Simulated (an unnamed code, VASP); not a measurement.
# HfS2: VASP beside the unnamed code, part 2 of 2

Wanted: the spread between two codes on one cell, functional and k mesh. The cell is taken from a series of runs on this material, whose earlier steps may have relaxed, scaled, displaced or heated it; both programs get it as it stands.

VASP 6.6.1 and the unnamed code.

So far: The starting structure; VASP: zone-centre phonons, PBE with D3(BJ), pair 1.

## Step 3: unnamed code: zone-centre phonons, PBE with D3(BJ), pair 1

Level of this step: the unnamed code beside VASP: Kohn-Sham DFT, plane waves, PBE with D3(BJ) (unnamed code).

The unnamed code runs on its PAW soft_1 files.

The same cell, functional and mesh now go to the unnamed code, which takes its cutoff from its data sets.

input.yaml

```yaml
crystal:
  lattice:
    - [3.5798295716, 0.0, 0.0]
    - [-1.7899147858, 3.1002233503, 0.0]
    - [0.0, 0.0, 5.6185984117]
  atoms:
    - { symbol: S, position: [0.6666666667, 0.3333333333, 0.7399904938] }
    - { symbol: S, position: [0.3333333333, 0.6666666667, 0.2600095062] }
    - { symbol: Hf, position: [0.0, 0.0, 0.0] }
kpoints:
  mp_grid: { grid: [9, 9, 6] }
hamiltonian:
  xc: pbe
  dispersion: d3bj
  pseudopotentials: { kind: paw, paw: { folder: soft_1 } }
scf:
  occupations: { method: fixed }
output:
  eigenvalues: true
phonons:
  method: dfpt
  dielectric: true
  rigid_motions: translations
```

The run is started by

```
dft run input.yaml --threads 4 --pin off --max-ram 10240MiB --backend cpu --events-out ev --progress --plain --runs-dir out
```

Numbers of over 12 decimals in the logs are rounded to 6 here.

What it wrote:

```text
Engine: dft, aarch64-unknown-linux-gnu
Pseudopotentials: kind: paw
Pseudopotential: S, paw, valence charge 6, recommended cutoff 420 eV (normal), soft_1/S.paw
Pseudopotential: Hf, paw, valence charge 26, recommended cutoff 420 eV (normal), soft_1/Hf.paw
Functional definition: PBE
  parameter kappa = 0.804
  parameter beta = 0.066725
  exchange = pbe_x(kappa = kappa, mu = beta*pi^2/3)
  correlation = pbe_c(beta = beta)
Crystal: 3 atoms, lattice volume = 62.357 Å³
Basis set: ecut = 420 eV, 1201 PW (Γ), exchange–correlation on 48×48×80 points (8 copies of the dense FFT grid, shifted against one another)
Bands: 23, of which v1, the nominal top of the filled ones, is band 19 counted from 1 (18 counted from 0)
Symmetry: 12 space group operations
k-points: 140 of 486 (irreducible under 2 space group operations, time reversal used)
Non-local potential: S, projectors of the file, l = 0: 2, l = 1: 2, l = 2: 1
Non-local potential: Hf, projectors of the file, l = 0: 3, l = 1: 2, l = 2: 2, l = 3: 3
PAW form: soft (Blöchl's): semilocal exchange-correlation on the pseudo side does not see the compensation charge
PAW one-centre angular grid: S, 110 points (default); XC on 64 Gauss nodes
PAW one-centre angular grid: Hf, 590 points (default); XC on 64 Gauss nodes
Initial density: superposition of atomic densities (chi_scale 0.1, normalization cell, long waves kept (reshape's long-wave potential 0.05 eV rms))
Initial wavefunctions: pseudopotential atomic-orbital guess
Functional: x = pbe(κ = 0.804, μ = 0.219515), c = pbe(β = 0.066725)
SCF iter   1: F=—  HF=-17533.658919 eV  |F-HF|=—  |Δ(HF+E_count)|=         —  Δρ=6.42e-2  dr2=7.76e0  ethr=3.10e-3  ⟨swp⟩=4.7  Hψ=12730  notcnv=0  defer=262
preconditioner: auto → Resta (q_TF=auto, 2.512 Å⁻¹)  ε∞=5.3  [insulator: Δε(μ)=0.069 eV  Ē_g=12.435 eV  n_scr=22 (ndim 8)  ℏωp=25.8 eV  f_vac=0.007  ε∞_Penn≈5.3]
SCF iter   2: F=—  HF=-17532.199902 eV  |F-HF|=—  |Δ(HF+E_count)|=    1.46e0  Δρ=2.51e-2  dr2=6.60e-1  ethr=3.10e-3  ⟨swp⟩=3.1  Hψ=7483  notcnv=0  defer=240
SCF iter   3: F=—  HF=-17532.019928 eV  |F-HF|=—  |Δ(HF+E_count)|=   1.80e-1  Δρ=1.26e-2  dr2=1.41e-1  ethr=1.74e-3  ⟨swp⟩=2.0  Hψ=5594  notcnv=0  defer=270
SCF iter   4: F=—  HF=-17531.991643 eV  |F-HF|=—  |Δ(HF+E_count)|=   2.83e-2  Δρ=6.02e-3  dr2=2.25e-2  ethr=3.71e-4  ⟨swp⟩=2.0  Hψ=6179  notcnv=0  defer=268
SCF iter   5: F=—  HF=-17531.992753 eV  |F-HF|=—  |Δ(HF+E_count)|=   1.11e-3  Δρ=2.02e-3  dr2=2.45e-3  ethr=5.93e-5  ⟨swp⟩=2.0  Hψ=5550  notcnv=0  defer=274
SCF iter   6: F=—  HF=-17531.994072 eV  |F-HF|=—  |Δ(HF+E_count)|=   1.32e-3  Δρ=4.34e-4  dr2=1.39e-4  ethr=6.44e-6  ⟨swp⟩=2.0  Hψ=5604  notcnv=0  defer=276
SCF iter   7: F=—  HF=-17531.994306 eV  |F-HF|=—  |Δ(HF+E_count)|=   2.34e-4  Δρ=1.18e-4  dr2=1.54e-5  ethr=3.66e-7  ⟨swp⟩=2.0  Hψ=5913  notcnv=0  defer=192
SCF iter   8: F=—  HF=-17531.994331 eV  |F-HF|=—  |Δ(HF+E_count)|=   2.48e-5  Δρ=3.05e-5  dr2=6.14e-7  ethr=4.04e-8  ⟨swp⟩=2.0  Hψ=5323  notcnv=0  defer=103
SCF iter   9: F=—  HF=-17531.994334 eV  |F-HF|=—  |Δ(HF+E_count)|=   2.52e-6  Δρ=9.14e-6  dr2=6.89e-8  ethr=1.62e-9  ⟨swp⟩=2.0  Hψ=5423  notcnv=0  defer=15
SCF iter  10: F=—  HF=-17531.994334 eV  |F-HF|=—  |Δ(HF+E_count)|=   1.28e-7  Δρ=2.21e-6  dr2=4.38e-9  ethr=1.81e-10  ⟨swp⟩=2.0  Hψ=5711  notcnv=0  defer=15
SCF iter  11: F=—  HF=-17531.994334 eV  |F-HF|=—  |Δ(HF+E_count)|=   5.62e-9  Δρ=9.07e-7  dr2=1.04e-9  ethr=1.15e-11  ⟨swp⟩=2.0  Hψ=5357  notcnv=0  defer=15
SCF iter  12: F=-17531.994334 eV  HF=-17531.994334 eV  |F-HF|=1.46e-11  |Δ(HF+E_count)|=  8.37e-11  Δρ=1.62e-7  dr2=1.54e-11  ethr=1.00e-12  ⟨swp⟩=9.7  Hψ=24212  notcnv=0
SCF 1 converged in 12 iterations: F = -17531.994334 eV  dr2 = 1.54e-11
  greatest PAW one-centre occupation: 0.999 electrons in one spin orbital (limit 2), on the Hf atom at site 2 (counted from 0), in its partial waves of l = 0
NSCF: frozen V_eff on 8 k-points
DFPT response loops at Γ: preconditioner auto → Resta (q_TF=auto, 2.512 Å⁻¹)  ε∞=9.5 (no band partly filled); β = 1.00, the filter's whole step (`scf.mixing.beta` (0.50) is not read by the response loops at its default; to damp them type it under 1.00, their step now; it binds the ground state too); Broyden in place of MSR1
── the response to a field inside a basis, on 12×12×8 k-points: an SCF that follows is theirs, and a resumed run solves both again ──
Bands: 20, of which v1, the nominal top of the filled ones, is band 19 counted from 1 (18 counted from 0)
k-points: 312 of 1152 (irreducible under 4 space group operations)
Initial density: handed on by an earlier stage of this run
Initial wavefunctions: pseudopotential atomic-orbital guess (no wavefunctions were taken with the density)
Eigensolver: Dense (312 Hₖ)
SCF iter   1: F=—  HF=-17531.990937 eV  |F-HF|=—  |Δ(HF+E_count)|=         —  Δρ=1.26e-4  dr2=5.37e-6  ethr=1.00e-1
preconditioner: auto → Resta (q_TF=auto, 2.512 Å⁻¹)  ε∞=7.6  [insulator: Δε(μ)=0.742 eV  Ē_g=10.008 eV  n_scr=22 (ndim 8)  ℏωp=25.8 eV  f_vac=0.027  ε∞_Penn≈7.6]
SCF iter   2: F=—  HF=-17531.990936 eV  |F-HF|=—  |Δ(HF+E_count)|=   1.21e-6  Δρ=7.92e-5  dr2=2.38e-6  ethr=1.41e-8
SCF iter   3: F=—  HF=-17531.990936 eV  |F-HF|=—  |Δ(HF+E_count)|=   3.08e-7  Δρ=3.67e-5  dr2=2.77e-7  ethr=6.27e-9
SCF iter   4: F=-17531.990936 eV  HF=-17531.990936 eV  |F-HF|=1.80e-8  |Δ(HF+E_count)|=   1.97e-7  Δρ=9.78e-6  dr2=2.69e-8  ethr=7.28e-10
SCF 1 converged in 4 iterations: F = -17531.990936 eV  dr2 = 2.69e-8
DFPT response loops at Γ: preconditioner auto → Resta (q_TF=auto, 2.512 Å⁻¹)  ε∞=9.0 (no band partly filled); β = 1.00, the filter's whole step (`scf.mixing.beta` (0.50) is not read by the response loops at its default; to damp them type it under 1.00, their step now; it binds the ground state too); Broyden in place of MSR1
WARN: field response: ε∞ stands inside a basis, on 12×12×8 points; the force constants stand on the 9×9×6 k-mesh, whose period is 12.90 times the interband length at k = (0.0000, 0.4444, 0.0000), direct gap 2.510 eV, under 14: take them and everything formed from them as unconverged, and compare with a denser kpoints.mp_grid
SCF converged after 12 iterations
Free energy (F): -17531.994334 eV
Harris-Foulkes:  -17531.994334 eV  (|F-HF|=1.46e-11)
Internal energy: -17531.994334 eV  (E = F + TS)
E sigma→0 (E₀):  -17531.994334 eV
Fermi energy:    9.852482 eV
--- Per-component energies (eV) ---
  E_band       = -189.272125
  E_kinetic    = 618.356352
  E_local      = -9068.339130  (includes V_loc(G=0)·N_el)
  E_nonlocal   = 130.233300
  E_hartree    = 4315.326480
  E_xc         = -444.753603
  E_vxc        = -420.744048  (∫ρ·V_xc dr)
  E_paw        = -8915.103400  (= ΣΔE_a)
  E_vpaw       = -79.431620  (= ΣTr[D̂ρ^β])
  E_aug_tail   = 0.000078  (compensation charges beyond the density's cutoff)
  E_ewald      = -4166.644067
  E_disp       = -1.070343  (pairwise vdW)
  E_smearing   = -0.000000  (= −TS)
  E_closure    = 0.000000  (closes the sum)
  Σ components = -17531.994334   (vs F -17531.994334, Δ=0.00e0)
--- Band table (eV; the first three rows and the last of 140) ---
  k-point 0: bands = [... 15 lower, 6.7639, 9.5538, 9.5538, 9.8525, 11.5635, 11.5635, 12.0746, 14.7719]
  k-point 1: bands = [... 15 lower, 6.7826, 9.2780, 9.4899, 9.4899, 11.5445, 11.5445, 12.2340, 14.9335]
  k-point 2: bands = [... 15 lower, 6.8215, 8.1727, 9.3655, 9.3655, 11.5055, 11.5055, 12.3731, 15.2879]
  k-point 139: bands = [... 15 lower, 7.0649, 7.2050, 7.6412, 8.3610, 12.0539, 12.1154, 13.7873, 14.9871]
--- Phonons (Γ-DFPT): 4 representative perturbations + reference, on 140 of 486 k-points (Σ response iterations 15) ---
  k mesh reduced under 2 symmetry operations, with k and −k counted as one. Each operation leaves every solved perturbation unchanged. A smaller set is not considered because the run solves the response to a homogeneous field
  ASR residual: 6.663e-5 → 0.000e0 eV/Å²; symmetrization residual: 7.727e-5 eV/Å²
  pairwise dispersion correction: d3bj (s6 = 1.0, s8 = 0.7875, a1 = 0.4289, a2_bohr = 4.4407), with the weights of each atom's references fixed at the reference crystal's, and the forces and stress that the weights' published response gives there kept as a pressure on the atom's counted neighbours (hamiltonian.dispersion)
  ASR residual per site (eV/Å²): 4.82e-6 4.82e-6 6.66e-5
  Γ frequencies (cm⁻¹): 0.00 0.00 0.00 156.08 156.08 261.36 261.36 309.36 340.57
  ε∞ (high-frequency dielectric tensor):
       11.248152     0.000000     0.000000
        0.000000    11.248152     0.000000
        0.000000     0.000000     6.637716
  ε⁰ (static dielectric tensor: ions relaxed, cell fixed):
       41.985304     0.000000     0.000000
        0.000000    41.985304     0.000000
        0.000000     0.000000     7.445776
  ε⁰ − ε∞ (ionic part):
       30.737151     0.000000     0.000000
        0.000000    30.737151     0.000000
        0.000000     0.000000     0.808060
  softest optical mode at Γ: 156.08 cm⁻¹; the repairs (sum rule, projections) moved no ω² at Γ by more than (2.45 cm⁻¹)²
  Born effective charges Z* (e; rows j = field, columns β = displacement):
    site 0:
        -3.34530    0.00000   -0.00000
        -0.00000   -3.34530    0.00000
        -0.00000    0.00000   -1.07505
    site 1:
        -3.34530    0.00000   -0.00000
         0.00000   -3.34530    0.00000
        -0.00000    0.00000   -1.07505
    site 2:
         6.69059   -0.00000    0.00000
         0.00000    6.69059   -0.00000
         0.00000   -0.00000    2.15010
  Z* charge neutrality: 4.019e-3 e pre-enforcement
  solved inside a basis spanned on kpoints, on 12×12×8 k-points, its susceptibility summed on 16×16×10: ε∞ is read to err by 5.2e-2, Z* by 5.7e-2 e (field_mesh: kpoints solves on kpoints); Z* is corrected for what the basis lacks
  optical modes at Γ without the LO–TO term, one row a degenerate level:
      ω (cm⁻¹)  modes    IR ((D/Å)²/amu)
        156.08      2            43.7850
        261.36      2             0.0000
        309.36      1             2.2609
        340.57      1             0.0000
  optical modes at Γ + LO–TO along q̂ = [1.0000, 0.0000, 0.0000]:
      ω (cm⁻¹)  modes    IR ((D/Å)²/amu)
        156.08      1            21.8925
        261.36      2             0.0000
[...]
optical modes at Γ + LO–TO along q̂ = [0.0000, 1.0000, 0.0000]:
      ω (cm⁻¹)  modes    IR ((D/Å)²/amu)
[...]
261.36      2             0.0000
        301.55      1            21.8925
        309.36      1             2.2609
        340.57      1             0.0000
  optical modes at Γ + LO–TO along q̂ = [0.0000, 0.0000, 1.0000]:
      ω (cm⁻¹)  modes    IR ((D/Å)²/amu)
        156.08      2            43.7850
        261.36      2             0.0000
        327.64      1             2.2609
        340.57      1             0.0000
```

Elapsed: 92 s, on 4 threads of Arm Neoverse V1, shared host; peak memory 1.6 GiB.

In the SCF lines HF is the Harris–Foulkes energy and dr2 the Hartree energy of the density residual, in eV; the loop may stop once dr2 is under the threshold and the program's other checks hold. Hψ counts applications of the Hamiltonian.

## Step 4: Differences

Known differences besides the potentials themselves: fixed occupations in the unnamed code, narrow Gaussian smearing in VASP; the data sets hold 38 valence electrons in the unnamed code (on its PAW soft_1 files) and 22 in VASP; the cutoff is 420 eV in the unnamed code and 500 eV in VASP; the unnamed code takes the dispersion share of the force constants at frozen C6 weights, VASP differentiates the full forces; VASP uses finite displacements, the unnamed code perturbation theory. Total energies have different zeros and are not compared.

The two programs side by side:

```csv
quantity,unnamed code,VASP,difference
optical mode 1 to 2 (cm⁻¹),156.1,154.2,+1.19 %
optical mode 3 to 4 (cm⁻¹),261.4,260.5,+0.32 %
optical mode 5 (cm⁻¹),309.4,309.8,-0.13 %
optical mode 6 (cm⁻¹),340.6,340.7,-0.05 %
```

Modes are paired by rising frequency, not by their patterns, so a pair may set unlike modes beside each other; they are those without the splitting of longitudinal modes.

## Step 5: VASP: zone-centre phonons, PBE with D3(BJ), pair 2

Second derivatives magnify differences that forces hide, and they need a tight electronic threshold. The cell compared in this pair holds 63.66 Å³, against 62.36 Å³ for the pair before.

INCAR

```
SYSTEM = HfS2
PREC = Accurate
ENCUT = 500
EDIFF = 1E-08
NELM = 120
ISMEAR = 0
SIGMA = 0.01
LREAL = .FALSE.
ALGO = Normal
GGA = PE
IVDW = 12
NBANDS = 17
LASPH = .TRUE.
LORBIT = 11
LWAVE = .FALSE.
LCHARG = .FALSE.
ISIF = 2
IBRION = 6
NFREE = 2
POTIM = 0.015
NSW = 1
GGA_COMPAT = .FALSE.
EFERMI = MIDGAP
KPAR = 2
```

POSCAR

```
HfS2
1.0
    3.5939003659      0.0000000000      0.0000000000
   -1.7969501829      3.1124090155      0.0000000000
    0.0000000000      0.0000000000      5.6908281536
S Hf
2 1
Direct
    0.6666666667      0.3333333333      0.7437192904
    0.3333333333      0.6666666667      0.2562807096
    0.0000000000      0.0000000000      0.0000000000
```

KPOINTS

```
Automatic mesh
0
Gamma
9 9 6
0 0 0
```

The projector-augmented-wave data sets are S and Hf_pv (PBE family, release 64).

The run is started by

```
mpirun -np 2 vasp_std
```

What it wrote:

```text
[... set-up lines as in an earlier step ...]
 entering main loop
       N       E                     dE             d eps       ncg     rms          rms(c)
DAV:   1     0.887760300282E+02    0.88776E+02   -0.10890E+04  2108   0.113E+03
DAV:   2    -0.196173165269E+02   -0.10839E+03   -0.10540E+03  2787   0.241E+02
DAV:   3    -0.245239413512E+02   -0.49066E+01   -0.48934E+01  2856   0.452E+01
DAV:   4    -0.245787069972E+02   -0.54766E-01   -0.54742E-01  2931   0.555E+00
[...]
DAV:  16    -0.228389337893E+02   -0.25078E-07   -0.17689E-08  2307   0.759E-04    0.685E-04
DAV:  17    -0.228389337786E+02    0.10716E-07   -0.61754E-10  1483   0.144E-04    0.742E-04
DAV:  18    -0.228389337759E+02    0.26480E-08   -0.30102E-10  1233   0.955E-05
   1 F= -.23884672E+02 E0= -.23884672E+02  d E =0.000000E+00
[... from here on, the cycles between the ionic steps are left out ...]
   2 F= -.23884115E+02 E0= -.23884115E+02  d E =0.000000E+00
   3 F= -.23884115E+02 E0= -.23884115E+02  d E =0.000000E+00
   4 F= -.23884478E+02 E0= -.23884478E+02  d E =0.000000E+00
   5 F= -.23882439E+02 E0= -.23882439E+02  d E =0.000000E+00
   6 F= -.23884219E+02 E0= -.23884219E+02  d E =0.000000E+00
   7 F= -.23884219E+02 E0= -.23884219E+02  d E =0.000000E+00
   8 F= -.23882820E+02 E0= -.23882820E+02  d E =0.000000E+00
   9 F= -.23882820E+02 E0= -.23882820E+02  d E =0.000000E+00
 Finite differences progress:
  Degree of freedom:   4/  4
  Displacement:        2/  2
  Total:               8/  8
```

Parts of OUTCAR (step 5):

```text
 Edisp (eV)   -1.04574

 Edisp (eV)   -1.04574

  Total       0.03785     0.03785     0.06872     0.00000     0.00000    -0.00000
  in kB       0.95278     0.95278     1.72970     0.00000     0.00000    -0.00000
  external pressure =        1.21 kB  Pullay stress =        0.00 kB

 POSITION                                       TOTAL-FORCE (eV/Angst)
 -----------------------------------------------------------------------------------
      1.79695      1.03747      4.23238        -0.000000      0.000000     -0.055470
     -0.00000      2.07494      1.45845         0.000000     -0.000000     -0.190149
      0.00000      0.00000     -0.01500         0.000000     -0.000000      0.245619
 -----------------------------------------------------------------------------------
    total drift:                                0.000001      0.000000      0.000376

  FREE ENERGIE OF THE ION-ELECTRON SYSTEM (eV)
  ---------------------------------------------------
  free  energy   TOTEN  =       -23.8828199368 eV

  energy  without entropy=      -23.8828199368  energy(sigma->0) =      -23.88281994

[... 1 part as in an earlier step ...]

[... 2 further parts left out ...]
[key lines of the parts left out:]
E-fermi :   4.3947
```

Levels, forces or a CONTCAR printed for this step are those of its last displaced cell, not of the structure at rest.

## Step 6: unnamed code: zone-centre phonons, PBE with D3(BJ), pair 2

The same cell, functional and mesh now go to the unnamed code, which takes its cutoff from its data sets.

The cell is taken from a series of runs on this material, whose earlier steps may have relaxed, scaled, displaced or heated it; both programs get it as it stands.

input.yaml, the sections that differ from step 3:

```yaml
crystal:
  lattice:
    - [3.5939003659, 0.0, 0.0]
    - [-1.7969501829, 3.1124090155, 0.0]
    - [0.0, 0.0, 5.6908281536]
  atoms:
    - { symbol: S, position: [0.6666666667, 0.3333333333, 0.7437192904] }
    - { symbol: S, position: [0.3333333333, 0.6666666667, 0.2562807096] }
    - { symbol: Hf, position: [0.0, 0.0, 0.0] }
# kpoints, hamiltonian, scf, output, phonons: as in step 3
```

The run is started by

```
dft run input.yaml --threads 4 --pin off --max-ram 10240MiB --backend cpu --events-out ev --progress --plain --runs-dir out
```

What it wrote:

```text
[...]
Crystal: 3 atoms, lattice volume = 63.656 Å³
Basis set: ecut = 420 eV, 1231 PW (Γ), exchange–correlation on 50×50×80 points (8 copies of the dense FFT grid, shifted against one another)
Bands: 23, of which v1, the nominal top of the filled ones, is band 19 counted from 1 (18 counted from 0)
Symmetry: 12 space group operations
k-points: 140 of 486 (irreducible under 2 space group operations, time reversal used)
[...]
optical modes at Γ + LO–TO along q̂ = [1.0000, 0.0000, 0.0000]:
      ω (cm⁻¹)  modes    IR ((D/Å)²/amu)
[...]
optical modes at Γ + LO–TO along q̂ = [0.0000, 1.0000, 0.0000]:
      ω (cm⁻¹)  modes    IR ((D/Å)²/amu)
[...]
optical modes at Γ + LO–TO along q̂ = [0.0000, 0.0000, 1.0000]:
      ω (cm⁻¹)  modes    IR ((D/Å)²/amu)
        153.08      2            43.8172
        259.13      2             0.0000
        324.61      1             2.0968
        335.46      1             0.0000
[key lines of the parts left out:]
SCF converged after 12 iterations
Free energy (F): -17532.003656 eV
Fermi energy:    9.452442 eV
```

It took 1.7 min on 4 threads of Arm Neoverse V1, shared host; peak memory 1.6 GiB.

## Step 7: Differences

What differs besides the data sets and the points named for the pairs above, as far as they apply: the data sets hold 38 valence electrons in the unnamed code (on its PAW soft_1 files) and 22 in VASP. Total energies have different zeros and are not compared.

The two programs side by side:

```
                  quantity  unnamed  VASP  difference
optical mode 1 to 2 (cm⁻¹)   153.1  151.2     +1.28 %
optical mode 3 to 4 (cm⁻¹)   259.1  258.3     +0.32 %
     optical mode 5 (cm⁻¹)   306.6  307.1     -0.15 %
     optical mode 6 (cm⁻¹)   335.5  335.7     -0.08 %
```

Modes are paired by rising frequency, not by their patterns, so a pair may set unlike modes beside each other; they are those without the splitting of longitudinal modes.

## Step 8: Summary of results

```
r.m.s. difference of the optical zone-centre modes, each program's sorted by frequency (zone-centre phonons, PBE with D3(BJ), pair 1) : 1.2 cm⁻¹
difference in optical mode 1 to 2 (zone-centre phonons, PBE with D3(BJ), pair 1)                                                      : +1.2 %
r.m.s. difference of the optical zone-centre modes, each program's sorted by frequency (zone-centre phonons, PBE with D3(BJ), pair 2) : 1.2 cm⁻¹
difference in optical mode 1 to 2 (zone-centre phonons, PBE with D3(BJ), pair 2)                                                      : +1.3 %
```

**Reading.** The r.m.s. difference of the optical zone-centre modes, each program's sorted by frequency is 1.2 cm⁻¹ (zone-centre phonons, PBE with D3(BJ), pair 1). The data sets hold unlike numbers of valence electrons (38 in the unnamed code and 22 in VASP), so part of the differences may come from the potentials. Among the rows given in per cent, the largest difference of the zone-centre phonons, PBE with D3(BJ), pair 1 pair is in optical mode 1 to 2, +1.2 %. Among the rows given in per cent, the largest difference of the zone-centre phonons, PBE with D3(BJ), pair 2 pair is in optical mode 1 to 2, +1.3 %. How closely two codes agree says nothing of how well the functional describes the real material.

[Lines on the potential files, build, host, timing and source positions are cut from VASP's logs without a mark.]

[Logs are printed without paths, hosts, clocks, repeated set-up lines and the standing remarks that a program may print on its own settings, such as how far it seeks lower states.]

[Hosts, paths, dates, database ids (printed as entryN), source tags and the programs' standing remarks are cut or masked in the printed files.]

[VASP runs that did not converge can be left out without a line of their own.]
